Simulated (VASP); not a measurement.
# ZrTi6O16 (a cell with a defect) in VASP: settings compared, part 2 of 2

VASP 6.6.1. Earlier steps stand in the parts before.

**4. Single point, LDA**

Input file INCAR:

```
SYSTEM = ZrTi6O16
ALGO = Normal ; EDIFF = 1E-6
ENCUT = 520 ; GGA = CA
GGA_COMPAT = .False. ; ISIF = 2
ISMEAR = -1 ; LASPH = .True.
LCHARG = .False. ; LREAL = .False.
LWAVE = .False. ; NBANDS = 107
NELECT = 184.0 ; NELM = 120
PREC = Accurate ; SIGMA = 0.01
```

Input file KPOINTS:

```
Automatic mesh
0
Gamma
  1 1 1
  0.25 0.25 0.25
```

Input file POSCAR:

```
ZrTi6O16
1.0
    4.6435389800      4.6435389800      0.0000000000
   -4.6435389800      4.6435389800      0.0000000000
    0.0000000000      0.0000000000      5.9273749100
Ti O Zr
6 16 1
Direct
    0.0188844000      0.5024271400     -0.0116789500
    0.5163293700      0.0000735600      0.0097078300
    0.0130836600      0.0017494500      0.2613542800
   -0.0245888400      0.5031875400      0.5178799400
    0.5099896600     -0.0007229700      0.5152759400
    0.0136398300      0.0020714600      0.7604851000
    0.1805842500      0.5007986900      0.2565687200
    0.7093725700      0.0002209800      0.2452854200
    0.0054552700      0.1937809400      0.0008083600
    0.4826839200      0.7230891400      0.0072624700
    0.0036674100      0.8053179700      0.0002266300
    0.4790851900      0.2772869600      0.0081977900
    0.2910917500     -0.0002427100      0.2563469400
    0.8120251500      0.4973902600      0.2460305000
    0.1828069400      0.5008438700      0.7425908200
    0.7055870600      0.0013280400      0.7567771100
   -0.0048972400      0.1941186900      0.5052004900
    0.5070778200      0.7216347300      0.4836877900
   -0.0070615800      0.8055055000      0.5031601400
    0.5036404100      0.2764862200      0.4850600000
    0.2951266600     -0.0017426500      0.7442428300
    0.8098029800      0.4986972400      0.7606960900
    0.4966598800      0.4992841800      1.2444954600
```

The run is started by

```console
$ cat potpaw_LDA.64/Ti_sv/POTCAR potpaw_LDA.64/O/POTCAR potpaw_LDA.64/Zr_sv/POTCAR > POTCAR
$ mpirun -np 1 vasp_std > vasp.out
```

Run time: 2.1 min. Hardware: 1 thread of Intel Xeon 6975P-C (Granite Rapids), shared host; peak memory 0.31 GiB.

It converged, with:

```
Free energy   : -198.0943 eV
Largest force : 0.529 eV/Å
```

Forces on the atoms (eV/Å):
```
Ti   0.039  0.005  0.012
Ti  -0.029 -0.044 -0.076
Ti  -0.071 -0.123 -0.120
Ti   0.057 -0.049 -0.055
Ti  -0.088 -0.052 -0.144
Ti  -0.044 -0.111 -0.110
O   -0.094 -0.095 -0.125
O   -0.049  0.014  0.106
O    0.069  0.000  0.004
O   -0.103  0.122  0.309
O   -0.046  0.133  0.025
O    0.228 -0.153  0.206
O    0.126  0.073  0.080
O    0.077  0.114  0.116
O   -0.380 -0.366  0.047
O   -0.056 -0.085  0.123
O    0.077 -0.033 -0.021
O   -0.210  0.180 -0.186
O   -0.042  0.113  0.069
O    0.137 -0.128 -0.276
O    0.097  0.124  0.058
O    0.326  0.373 -0.042
Zr  -0.023 -0.009  0.000
```

Levels at points of the mesh, in eV from the Fermi level:
| k point | band 90 | band 91 | band 92 | band 93 | band 94 | band 95 |
| --- | --- | --- | --- | --- | --- | --- |
| (0.25, 0.25, 0.25) | -0.73 | -0.52 | -0.37 | 1.58 | 1.74 | 1.97 |

Caveat: the k points lie up to 1.06 Å⁻¹ apart; the cell carries a net charge on a neutralising background, which shifts energy and pressure; the cell is charged against a uniform background, so pressure and absolute levels hang on convention.

**5. Single point, r2SCAN**

Input file POSCAR:

```
ZrTi6O16
1.0
    4.6435389800      4.6435389800      0.0000000000
   -4.6435389800      4.6435389800      0.0000000000
    0.0000000000      0.0000000000      5.9273749100
Ti O Zr
6 16 1
Direct
    0.0213733100      0.5028074600      0.0163150600
    0.5148503300      0.0001011800      0.0064586600
    0.0157457100      0.0008556900      0.2584688700
   -0.0286052300      0.5026502400      0.4867078200
    0.5126705900      0.0007445000      0.5020108300
    0.0119416600      0.0028874600      0.7583601900
    0.1829755800      0.4984465400      0.2577845500
    0.7055218600      0.0006973400      0.2454755700
    0.0035610900      0.1939011200      0.0020744000
    0.4856862600      0.7223971300     -0.0151790800
    0.0034434100      0.8055936000      0.0007841800
    0.4841992400      0.2753464600     -0.0160296100
    0.2966870500     -0.0004783700      0.2510469100
    0.8103428500      0.5003811300      0.2408022500
    0.1788213800      0.5001636000      0.7460566900
    0.7084643200     -0.0008836300      0.7509041300
   -0.0045093700      0.1938079500      0.4983795900
    0.5015359100      0.7215814500      0.5065110100
   -0.0052564800      0.8046433600      0.4967139400
    0.4987933900      0.2788925100      0.5084699600
    0.2902613600     -0.0001869300      0.7404885100
    0.8097497600      0.4977783200      0.7508616300
    0.4940496600      0.5013965200      0.7471688500
```

Input file INCAR.step1:

```
SYSTEM = ZrTi6O16
ALGO     = Normal         ! electronic algorithm
EDIFF    = 1E-5           ! SCF threshold, eV
ENCUT    = 580            ! plane-wave cutoff, eV
GGA      = PE             ! functional
GGA_COMPAT= .False.      
ISMEAR   = -1             ! smearing method
LASPH    = .True.         ! aspherical terms in the spheres
LCHARG   = .False.        ! write CHGCAR
LREAL    = .False.        ! projectors in reciprocal space
LWAVE    = .True.         ! write WAVECAR
NBANDS   = 107            ! bands
NELECT   = 184.0        
NELM     = 120            ! most SCF steps
PREC     = Accurate       ! precision mode
SIGMA    = 0.01           ! smearing width, eV
```

Input file INCAR.step2:

```
SYSTEM = ZrTi6O16
ALGO     = Normal         ! electronic algorithm
EDIFF    = 1E-6           ! SCF threshold, eV
ENCUT    = 580            ! plane-wave cutoff, eV
GGA_COMPAT= .False.      
ISIF     = 2              ! what is computed and relaxed
ISMEAR   = -1             ! smearing method
ISTART   = 1            
LASPH    = .True.         ! aspherical terms in the spheres
LCHARG   = .False.        ! write CHGCAR
LMIXTAU  = .True.       
LREAL    = .False.        ! projectors in reciprocal space
LWAVE    = .False.        ! write WAVECAR
METAGGA  = R2SCAN         ! meta-GGA
NBANDS   = 107            ! bands
NELECT   = 184.0        
NELM     = 120            ! most SCF steps
PREC     = Accurate       ! precision mode
SIGMA    = 0.01           ! smearing width, eV
```

KPOINTS is that of step 4.

Potentials or basis: VASP PAW PBE potentials, release 64 (Ti_sv, O, Zr_sv).

The run is started by

```console
$ cat potpaw_PBE.64/Ti_sv/POTCAR potpaw_PBE.64/O/POTCAR potpaw_PBE.64/Zr_sv/POTCAR > POTCAR
$ cp INCAR.step1 INCAR
$ mpirun -np 1 vasp_std > vasp.out
$ cp INCAR.step2 INCAR
$ mpirun -np 1 vasp_std > vasp.out
```

Wall time 7 min (1 thread of Intel Xeon 6975P-C (Granite Rapids), shared host); peak memory 0.42 GiB.

Results (log left out):

```yaml
Free_energy: -246.0333 eV
Largest_force: 0.231 eV/Å
```

Forces in eV/Å, atoms in the order of the input:
```
Ti  -0.067 -0.188 -0.117
Ti  -0.115 -0.130 -0.140
Ti  -0.061 -0.092 -0.197
Ti   0.184  0.080  0.028
Ti  -0.067 -0.081 -0.181
Ti  -0.009 -0.116 -0.180
O   -0.115 -0.051  0.012
O    0.050  0.057  0.165
O    0.036  0.012  0.016
O   -0.135  0.128 -0.017
O   -0.037  0.086  0.079
O    0.053  0.001 -0.077
O    0.072  0.072  0.109
O    0.086  0.068  0.002
O   -0.046 -0.041 -0.026
O   -0.011  0.060  0.141
O   -0.010  0.001  0.010
O   -0.035  0.031  0.131
O   -0.061  0.091  0.095
O    0.147 -0.066  0.018
O    0.086  0.040  0.112
O    0.031  0.071  0.041
Zr   0.022 -0.032 -0.026
```

Levels at points of the mesh, in eV from the Fermi level:
| k point | band 88 | band 89 | band 90 | band 91 | band 92 | band 93 | band 94 | band 95 | band 96 | band 97 |
| --- | --- | --- | --- | --- | --- | --- | --- | --- | --- | --- |
| (0.25, 0.25, 0.25) | -0.87 | -0.80 | -0.73 | -0.55 | -0.35 | 1.97 | 2.20 | 2.38 | 2.54 | 2.63 |

Caveat: the k points lie up to 1.06 Å⁻¹ apart; the cell carries a net charge on a neutralising background, which shifts energy and pressure; the cell is charged against a uniform background, so pressure and absolute levels hang on convention; the PAW data sets were made with another functional, which shifts forces and pressure a little.
